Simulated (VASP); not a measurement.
# HfV2: accuracy against cost in the SCF solver and number of MPI ranks

A convergence test on HfV2: the SCF solver and number of MPI ranks. The series runs use LDA. The SCF solver tried: ALGO = Normal; ALGO = Fast; ALGO = VeryFast; ALGO = All; ALGO = Damped; AMIX = 0.1, BMIX = 0.01; AMIX = 0.8; IMIX = 1, AMIX = 0.2. The number of MPI ranks tried: 1 ranks; 2 ranks; 4 ranks; 8 ranks. The start is a cell from a database of measured crystal structures.

Main program and level: VASP 6.6.1; LDA, spin-polarised from a ferromagnetic start; plane waves and PAW (Hf_pv, V_sv).

**1. The starting structure**

It takes space group Fd-3m (No. 227, cubic). The conventional cell has a = 7.412 Å, b = 7.412 Å, c = 7.412 Å, α = 90.00°, β = 90.00°, γ = 90.00°. Nearest to Hf lie 12 V at 3.07 Å and 4 Hf at 3.21 Å. Nearest to V lie 6 V at 2.62 Å and 6 Hf at 3.07 Å. Farther neighbours are not listed.

As a file:

```xyz
6
Lattice="0.0000 3.7060 3.7060 3.7060 0.0000 3.7060 3.7060 3.7060 0.0000" Properties=species:S:1:pos:R:3 pbc="T T T"
Hf    0.0000    0.0000    0.0000
Hf    1.8530    1.8530    1.8530
V     4.6325    4.6325    4.6325
V     4.6325    2.7795    2.7795
V     2.7795    2.7795    4.6325
V     2.7795    4.6325    2.7795
```

**2. SCF solver: ALGO = Normal**

All solvers should reach one answer; they differ in cycles and robustness. LDA, the lowest rung, knows the local density alone.

INCAR reads:

```
SYSTEM = HfV2
PREC = Accurate
ENCUT = 400
EDIFF = 1E-06
NELM = 100
ISMEAR = -1
SIGMA = 0.05
LREAL = .FALSE.
ALGO = Normal
GGA = CA
NBANDS = 52
ISPIN = 2
MAGMOM = 0 0 2 2 2 2
LASPH = .TRUE.
LMAXMIX = 4
LORBIT = 11
LWAVE = .FALSE.
LCHARG = .FALSE.
KPAR = 8
ISIF = 2
```

POSCAR reads:

```
HfV2
1.0
    0.0000000000      3.7060000000      3.7060000000
    3.7060000000      0.0000000000      3.7060000000
    3.7060000000      3.7060000000      0.0000000000
Hf V
2 4
Direct
    0.0000000000      0.0000000000      0.0000000000
    0.2500000000      0.2500000000      0.2500000000
    0.6250000000      0.6250000000      0.6250000000
    0.1250000000      0.6250000000      0.6250000000
    0.6250000000      0.6250000000      0.1250000000
    0.6250000000      0.1250000000      0.6250000000
```

KPOINTS reads:

```
Automatic mesh
0
Gamma
5 5 5
0 0 0
```

Potentials, in the order of the species: Hf_pv and V_sv (PBE family, release 64).

Run with:

```bash
> mpirun -np 8 vasp_std
```

Output:

```text
[banner, memory and clock lines left out]
running    8 mpi-ranks, on    1 nodes
 distrk:  each k-point on    1 cores,    8 groups
 distr:  one band on    1 cores,    1 groups

 POSCAR found type information on POSCAR HfV
 POSCAR found :  2 types and       6 ions
|                                                                             |
|           W    W    AA    RRRRR   N    N  II  N    N   GGGG   !!!           |
|           W    W   A  A   R    R  NN   N  II  NN   N  G    G  !!!           |
|           W    W  A    A  R    R  N N  N  II  N N  N  G       !!!           |
|           W WW W  AAAAAA  RRRRR   N  N N  II  N  N N  G  GGG   !            |
|           WW  WW  A    A  R   R   N   NN  II  N   NN  G    G                |
|           W    W  A    A  R    R  N    N  II  N    N   GGGG   !!!           |
|                                                                             |
|     For optimal performance we recommend to set                             |
|       NCORE = 2 up to number-of-cores-per-socket                            |
|     NCORE specifies how many cores store one orbital (NPAR=cpu/NCORE).      |
|     This setting can greatly improve the performance of VASP for DFT.       |
|     The default, NCORE=1 might be grossly inefficient on modern             |
|     multi-core architectures or massively parallel machines. Do your        |
|     Unfortunately you need to use the default for GW and RPA                |
|     calculations (for HF NCORE is supported but not extensively tested      |
|     yet).                                                                   |
|                                                                             |

|                                                                             |
|               ----> ADVICE to this user running VASP <----                  |
|                                                                             |
|     You enforced a specific xc type in the INCAR file but a different       |
|     [... a line on the potential file left out ...]
|     I HOPE YOU KNOW WHAT YOU ARE DOING!                                     |
|                                                                             |

 LDA part: xc-table for (Slater(with rela. corr.)+CA(PZ))
 , standard interpolation
 POSCAR, INCAR and KPOINTS ok, starting setup
 FFT: planning ... GRIDC
 FFT: planning ... GRID_SOFT
 FFT: planning ... GRID
 WAVECAR not read
 entering main loop
       N       E                     dE             d eps       ncg     rms          rms(c)
DAV:   1     0.788976386852E+03    0.78898E+03   -0.35740E+04  2184   0.123E+03
DAV:   2    -0.253011654758E+02   -0.81428E+03   -0.78785E+03  2104   0.450E+02
DAV:   3    -0.652060535077E+02   -0.39905E+02   -0.37304E+02  2624   0.102E+02
DAV:   4    -0.665488493069E+02   -0.13428E+01   -0.13173E+01  2464   0.154E+01
DAV:   5    -0.665774221016E+02   -0.28573E-01   -0.28532E-01  2508   0.229E+00    0.939E+01
DAV:   6    -0.667781476923E+02   -0.20073E+00   -0.79497E+01  2516   0.416E+01    0.190E+01
DAV:   7    -0.652948704250E+02    0.14833E+01   -0.48330E+01  2704   0.337E+01    0.506E+01
DAV:   8    -0.607211012611E+02    0.45738E+01   -0.19300E+01  2536   0.174E+01    0.103E+01
DAV:   9    -0.607783151053E+02   -0.57214E-01   -0.64072E-01  2424   0.347E+00    0.442E+00
DAV:  10    -0.607816318204E+02   -0.33167E-02   -0.39493E-02  2608   0.674E-01    0.195E+00
DAV:  11    -0.607792036717E+02    0.24281E-02   -0.60846E-03  2500   0.298E-01    0.122E+00
DAV:  12    -0.607789540195E+02    0.24965E-03   -0.60337E-03  2436   0.231E-01    0.438E-01
DAV:  13    -0.607789656349E+02   -0.11615E-04   -0.19334E-04  2392   0.644E-02    0.152E-01
DAV:  14    -0.607788597612E+02    0.10587E-03   -0.45998E-04  2528   0.687E-02    0.480E-02
DAV:  15    -0.607788586721E+02    0.10891E-05   -0.28266E-05  2216   0.223E-02    0.195E-02
DAV:  16    -0.607788589771E+02   -0.30502E-06   -0.11892E-06  1452   0.479E-03
   1 F= -.60778859E+02 E0= -.60726961E+02  d E =-.103796E+00  mag=    -0.0006
```

Run time: 25 s. Hardware: 8 MPI ranks of AMD EPYC 7R43, shared host; peak memory 1.8 GiB.

The logs omit lines about the potential files and the build; timing stands in the text.

From OUTCAR (step 2):

```text
ion  position               nearest neighbor table
   1  0.000  0.000  0.000-   3 3.07   5 3.07   6 3.07   3 3.07   4 3.07   5 3.07   3 3.07   4 3.07
                             6 3.07   4 3.07   5 3.07   6 3.07   2 3.21   2 3.21   2 3.21   2 3.21
   2  0.250  0.250  0.250-   4 3.07   5 3.07   6 3.07   3 3.07   4 3.07   6 3.07   3 3.07   4 3.07
                             5 3.07   3 3.07   5 3.07   6 3.07   1 3.21   1 3.21   1 3.21   1 3.21
   3  0.625  0.625  0.625-   4 2.62   5 2.62   6 2.62   5 2.62   6 2.62   4 2.62   1 3.07   2 3.07
                             1 3.07   2 3.07   1 3.07   2 3.07
   4  0.125  0.625  0.625-   3 2.62   5 2.62   6 2.62   3 2.62   5 2.62   6 2.62   2 3.07   1 3.07
                             1 3.07   2 3.07   2 3.07   1 3.07
   5  0.625  0.625  0.125-   3 2.62   3 2.62   4 2.62   6 2.62   6 2.62   4 2.62   1 3.07   2 3.07
                             1 3.07   2 3.07   1 3.07   2 3.07
   6  0.625  0.125  0.625-   3 2.62   5 2.62   3 2.62   4 2.62   5 2.62   4 2.62   2 3.07   1 3.07
                             2 3.07   2 3.07   1 3.07   1 3.07

  LATTYP: Found a face centered cubic cell.
 ALAT       =     7.4120000000

 Subroutine GETGRP returns: Found 48 space group operations
 (whereof 24 operations were pure point group operations)

The static configuration has the point symmetry T_d .
 The point group associated with its full space group is O_h .

 Found     10 irreducible k-points:

   k-points           NKPTS =     10   k-points in BZ     NKDIM =     10   number of bands    NBANDS=     52

   dimension x,y,z NGX =    36 NGY =   36 NGZ =   36
   dimension x,y,z NGXF=    72 NGYF=   72 NGZF=   72

   ENCUT  =  400.0 eV  29.40 Ry    5.42 a.u.   8.55  8.55  8.55*2*pi/ulx,y,z

   NELECT =      72.0000    total number of electrons

 k-points in reciprocal lattice and weights: Automatic mesh
   0.00000000  0.00000000  0.00000000       0.008
   0.20000000  0.00000000  0.00000000       0.064
   0.40000000  0.00000000  0.00000000       0.064
   0.20000000  0.20000000  0.00000000       0.048
   0.40000000  0.20000000  0.00000000       0.192
  -0.40000000  0.20000000  0.00000000       0.192
  -0.20000000  0.20000000  0.00000000       0.096
   0.40000000  0.40000000  0.00000000       0.048
  -0.40000000  0.40000000  0.00000000       0.096
  -0.40000000  0.40000000  0.20000000       0.192

 average (electrostatic) potential at core
       1 -34.5038       2 -34.5038       3 -72.5378       4 -72.5378       5 -72.5378
       6 -72.5378

 E-fermi :   6.5290

 spin component 1
 k-point     1 :       0.0000    0.0000    0.0000
  band No.  band energies     occupation
    ...
     30       5.2698      1.00000
     31       5.9461      0.99999
     32       5.9461      0.99999
     33       6.2481      0.99639
     34       6.2481      0.99639
     35       6.9753      0.00013
     36       6.9753      0.00013
     37       6.9753      0.00013
     38       8.0986      0.00000
     39       8.0986      0.00000
    ...

 k-point     2 :       0.2000    0.0000    0.0000
  band No.  band energies     occupation
    ...
     30       5.3845      1.00000
     31       6.0330      0.99995
     32       6.0330      0.99995
     33       6.3702      0.95998
     34       6.3702      0.95998
     35       6.5408      0.44131
     36       6.7884      0.00556
     37       6.7884      0.00556
     38       7.9647      0.00000
     39       8.1431      0.00000
    ...

 k-point     3 :       0.4000    0.0000    0.0000
  band No.  band energies     occupation
    ...
     31       6.1342      0.99963
     32       6.1342      0.99963
     33       6.2031      0.99853
     34       6.2784      0.99339
     35       6.2784      0.99339
     36       6.6271      0.12333
     37       6.6271      0.12333
     38       6.8489      0.00166
     39       8.3299      0.00000
     40       8.3299      0.00000
    ...

 k-point     4 :       0.2000    0.2000    0.0000
  band No.  band energies     occupation
    ...
     31       5.9640      0.99999
     32       6.0607      0.99991
     33       6.2030      0.99853
     34       6.2927      0.99122
     35       6.4302      0.87832
     36       6.7640      0.00902
     37       6.7640      0.00902
     38       7.9435      0.00000
     39       7.9541      0.00000
     40       7.9541      0.00000
    ...

 k-point     5 :       0.4000    0.2000    0.0000
  band No.  band energies     occupation
    ...
     32       6.0888      0.99985
     33       6.2537      0.99596
     34       6.2876      0.99207
     35       6.3131      0.98686
     36       6.3957      0.93500
     37       6.6166      0.14787
     38       6.9807      0.00012
     39       7.7327      0.00000
     40       7.8080      0.00000
     41       8.1757      0.00000
    ...

 k-point     6 :      -0.4000    0.2000    0.0000
  band No.  band energies     occupation
    ...
     33       6.1921      0.99882
     34       6.2462      0.99652
     35       6.3206      0.98476
     36       6.3474      0.97425
     37       6.5137      0.57627
     38       6.5588      0.35551
     39       7.6427      0.00000
     40       7.9563      0.00000
     41       8.0304      0.00000
     42       8.2206      0.00000
    ...

  Total      -10.1745719    -10.1745719    -10.1745719      0.0000000     -0.0000000      0.0000000
  in kB     -160.1328691   -160.1328691   -160.1328691      0.0000000     -0.0000000      0.0000000
  external PRESSURE =    -160.1328691 kB  Pullay stress =       0.0000000 kB

  energy-cutoff  :      400.00
  volume of cell :      101.80
      direct lattice vectors                 reciprocal lattice vectors
     0.000000000  3.706000000  3.706000000    -0.134916352  0.134916352  0.134916352
     3.706000000  0.000000000  3.706000000     0.134916352 -0.134916352  0.134916352
     3.706000000  3.706000000  0.000000000     0.134916352  0.134916352 -0.134916352

 POSITION                                       TOTAL-FORCE (eV/Angst)
 -----------------------------------------------------------------------------------
      0.00000      0.00000      0.00000        -0.000000     -0.000000      0.000000
      1.85300      1.85300      1.85300         0.000000      0.000000     -0.000000
      4.63250      4.63250      4.63250        -0.000000      0.000000      0.000000
      4.63250      2.77950      2.77950        -0.000000      0.000000      0.000000
      2.77950      2.77950      4.63250        -0.000000      0.000000      0.000000
      2.77950      4.63250      2.77950        -0.000000      0.000000      0.000000
 -----------------------------------------------------------------------------------
    total drift:                                0.000000      0.000000      0.000000

  FREE ENERGIE OF THE ION-ELECTRON SYSTEM (eV)
  ---------------------------------------------------
  free  energy   TOTEN  =       -60.7788589771 eV

  energy  without entropy=      -60.6750631218  energy(sigma->0) =      -60.72696105

 total charge
# of ion       s       p       d       tot
------------------------------------------
    1        0.365   6.414   1.558   8.336
    2        0.365   6.414   1.558   8.336
    3        2.343   6.178   3.102  11.623
    4        2.343   6.178   3.102  11.623
    5        2.343   6.178   3.102  11.623
    6        2.343   6.178   3.102  11.623
--------------------------------------------------
tot         10.103  37.538  15.523  63.164

 magnetization (x)
# of ion       s       p       d       tot
------------------------------------------
    1       -0.000  -0.000  -0.000  -0.000
    2       -0.000  -0.000  -0.000  -0.000
    3       -0.000  -0.000  -0.000  -0.000
    4       -0.000  -0.000  -0.000  -0.000
    5       -0.000  -0.000  -0.000  -0.000
    6       -0.000  -0.000  -0.000  -0.000
--------------------------------------------------
tot         -0.000  -0.000  -0.000  -0.001

[... 6 further parts left out ...]
```

The moments of the start collapse, so the state is non-magnetic; other starts or orders were not tried. The k-mesh is coarse for a metal. Harder data sets than Hf_pv exist (the GW ones), and pressures, volumes and forces can shift noticeably with them. The PAW data sets were made with PBE, though LDA sets exist; this is a small mismatch.

This step gave:

```yaml
scf_cycles: 16
electrons: 72
bands: 52
irreducible_k_points: 10
symmetry_operations: 48
free_energy_toten: -60.7789 eV
energy_at_zero_smearing: -60.7270 eV
fermi_energy: 6.529 eV
pressure: -16.01 GPa
moment_of_the_cell_from_the_last_line_of_the_log: 0 μB
metallic: yes
```

The spin moment in the PAW sphere vanishes on all atoms.

The series starts at -10.1212 eV an atom and -16.01 GPa, after 16 cycles in 25 s.

**3. SCF solver: ALGO = Fast**

INCAR, as its differences from that of step 2:

```diff
@@ -8,3 +8,3 @@
 LREAL = .FALSE.
-ALGO = Normal
+ALGO = Fast
 GGA = CA
```

POSCAR is that of step 2.

KPOINTS is that of step 2.

Run with:

```bash
> mpirun -np 8 vasp_std
```

Output:

```text
[banner, memory and clock lines left out]
running    8 mpi-ranks, on    1 nodes
[...]
[... a notice as in an earlier step ...]

 [... a notice as in an earlier step ...]

 LDA part: xc-table for (Slater(with rela. corr.)+CA(PZ))
 , standard interpolation
 POSCAR, INCAR and KPOINTS ok, starting setup
[...]
entering main loop
       N       E                     dE             d eps       ncg     rms          rms(c)
[... 5 cycles as in an earlier step ...]
RMM:   6    -0.659098468586E+02    0.66758E+00   -0.51788E+01  2264   0.348E+01    0.237E+01
RMM:   7    -0.638931179225E+02    0.20167E+01   -0.19831E+01  2133   0.215E+01    0.515E+01
RMM:   8    -0.605837224214E+02    0.33094E+01   -0.68597E+00  2099   0.136E+01    0.651E+00
RMM:   9    -0.607731145014E+02   -0.18939E+00   -0.10373E+00  2590   0.364E+00    0.296E+00
[...]
RMM:  15    -0.607788587046E+02   -0.82273E-05   -0.69105E-05  2807   0.309E-02    0.373E-02
RMM:  16    -0.607788581029E+02    0.60162E-06   -0.19670E-05  2587   0.158E-02    0.142E-02
RMM:  17    -0.607788587623E+02   -0.65941E-06   -0.40544E-06  2151   0.703E-03
   1 F= -.60778859E+02 E0= -.60726962E+02  d E =-.103793E+00  mag=     0.0005
```

It took 28 s on 8 MPI ranks; peak memory 1.8 GiB; 3.6 min of CPU time.

From OUTCAR (step 3):

```text
  Total      -10.1756418    -10.1756418    -10.1756418      0.0000000     -0.0000000     -0.0000000
  in kB     -160.1497091   -160.1497091   -160.1497091      0.0000000     -0.0000000     -0.0000000
  external PRESSURE =    -160.1497091 kB  Pullay stress =       0.0000000 kB

 POSITION                                       TOTAL-FORCE (eV/Angst)
 -----------------------------------------------------------------------------------
      0.00000      0.00000      0.00000         0.000000     -0.000000     -0.000000
      1.85300      1.85300      1.85300        -0.000000     -0.000000      0.000000
      4.63250      4.63250      4.63250        -0.000000      0.000000     -0.000000
      4.63250      2.77950      2.77950        -0.000000      0.000000     -0.000000
      2.77950      2.77950      4.63250        -0.000000     -0.000000     -0.000000
      2.77950      4.63250      2.77950        -0.000000     -0.000000     -0.000000
 -----------------------------------------------------------------------------------
    total drift:                                0.000000      0.000000      0.000000

  FREE ENERGIE OF THE ION-ELECTRON SYSTEM (eV)
  ---------------------------------------------------
  free  energy   TOTEN  =       -60.7788587623 eV

  energy  without entropy=      -60.6750654369  energy(sigma->0) =      -60.72696210

 magnetization (x)
# of ion       s       p       d       tot
------------------------------------------
    1       -0.000   0.000  -0.000   0.000
    2       -0.000   0.000  -0.000   0.000
    3        0.000   0.000   0.000   0.000
    4        0.000   0.000   0.000   0.000
    5        0.000   0.000   0.000   0.000
    6        0.000   0.000   0.000   0.000
--------------------------------------------------
tot          0.000   0.000   0.001   0.001

[... 2 parts as in an earlier step ...]

[... 1 further part left out ...]
[key lines of the parts left out:]
E-fermi :   6.5290
```

Against the first of the series the energy stays within 0.01 meV an atom and the pressure within 0.01 GPa, after 17 cycles in 28 s.

**4. SCF solver: ALGO = VeryFast**

INCAR, as its differences from that of step 3:

```diff
@@ -8,3 +8,3 @@
 LREAL = .FALSE.
-ALGO = Fast
+ALGO = VeryFast
 GGA = CA
```

POSCAR is that of step 3.

KPOINTS is that of step 3.

Run with:

```bash
> mpirun -np 8 vasp_std
```

Output:

```text
[... set-up lines as in an earlier step ...]
 entering main loop
       N       E                     dE             d eps       ncg     rms          rms(c)
RMM:   1     0.650730963322E+03    0.65073E+03   -0.32735E+04  1040   0.111E+03
RMM:   2    -0.170466594971E+03   -0.82120E+03   -0.10565E+04  1040   0.400E+02
RMM:   3    -0.360261992801E+02    0.13444E+03   -0.87716E+02  1040   0.166E+02
RMM:   4    -0.562817941878E+02   -0.20256E+02   -0.14292E+02  1040   0.639E+01
[...]
RMM:  21    -0.607788561245E+02   -0.14176E-04   -0.74688E-05  3026   0.333E-02    0.375E-02
RMM:  22    -0.607788584669E+02   -0.23424E-05   -0.14342E-05  2660   0.152E-02    0.128E-02
RMM:  23    -0.607788587701E+02   -0.30319E-06   -0.21960E-06  1980   0.575E-03
   1 F= -.60778859E+02 E0= -.60726963E+02  d E =-.103793E+00  mag=     0.0011
```

Run time: 35 s. Hardware: 8 MPI ranks; peak memory 1.8 GiB; 4.6 min of CPU time.

OUTCAR, selected parts (step 4):

```text
  Total      -10.1696025    -10.1696025    -10.1696025      0.0000000      0.0000000      0.0000000
  in kB     -160.0546590   -160.0546590   -160.0546590      0.0000000      0.0000000      0.0000000
  external PRESSURE =    -160.0546590 kB  Pullay stress =       0.0000000 kB

 POSITION                                       TOTAL-FORCE (eV/Angst)
 -----------------------------------------------------------------------------------
      0.00000      0.00000      0.00000        -0.000000      0.000000     -0.000000
      1.85300      1.85300      1.85300         0.000000     -0.000000      0.000000
      4.63250      4.63250      4.63250         0.000000      0.000000     -0.000000
      4.63250      2.77950      2.77950         0.000000      0.000000     -0.000000
      2.77950      2.77950      4.63250         0.000000      0.000000     -0.000000
      2.77950      4.63250      2.77950         0.000000      0.000000     -0.000000
 -----------------------------------------------------------------------------------
    total drift:                                0.000000      0.000000      0.000000

  FREE ENERGIE OF THE ION-ELECTRON SYSTEM (eV)
  ---------------------------------------------------
  free  energy   TOTEN  =       -60.7788587701 eV

  energy  without entropy=      -60.6750662400  energy(sigma->0) =      -60.72696251

[... 3 parts as in an earlier step ...]

[... 1 further part left out ...]
[key lines of the parts left out:]
E-fermi :   6.5290
```

Against the first of the series the energy stays within 0.01 meV an atom; the pressure moves by +0.01 GPa, after 23 cycles in 35 s.

(Part 1 of 3 ends here.)

[Lines on the potential files, build, host, timing and source positions are cut from VASP's logs without a mark.]

[Logs are printed without paths, hosts, clocks, repeated set-up lines and the standing remarks that a program may print on its own settings, such as how far it seeks lower states.]

[Hosts, paths, dates, database ids (printed as entryN), source tags and the programs' standing remarks are cut or masked in the printed files.]

[A measured line is paired with the nearest computed mode of its activity, which favours agreement.]

[In band tables of VASP the shares of atoms and orbitals are scaled to a sum of 1 inside the atoms' spheres.]
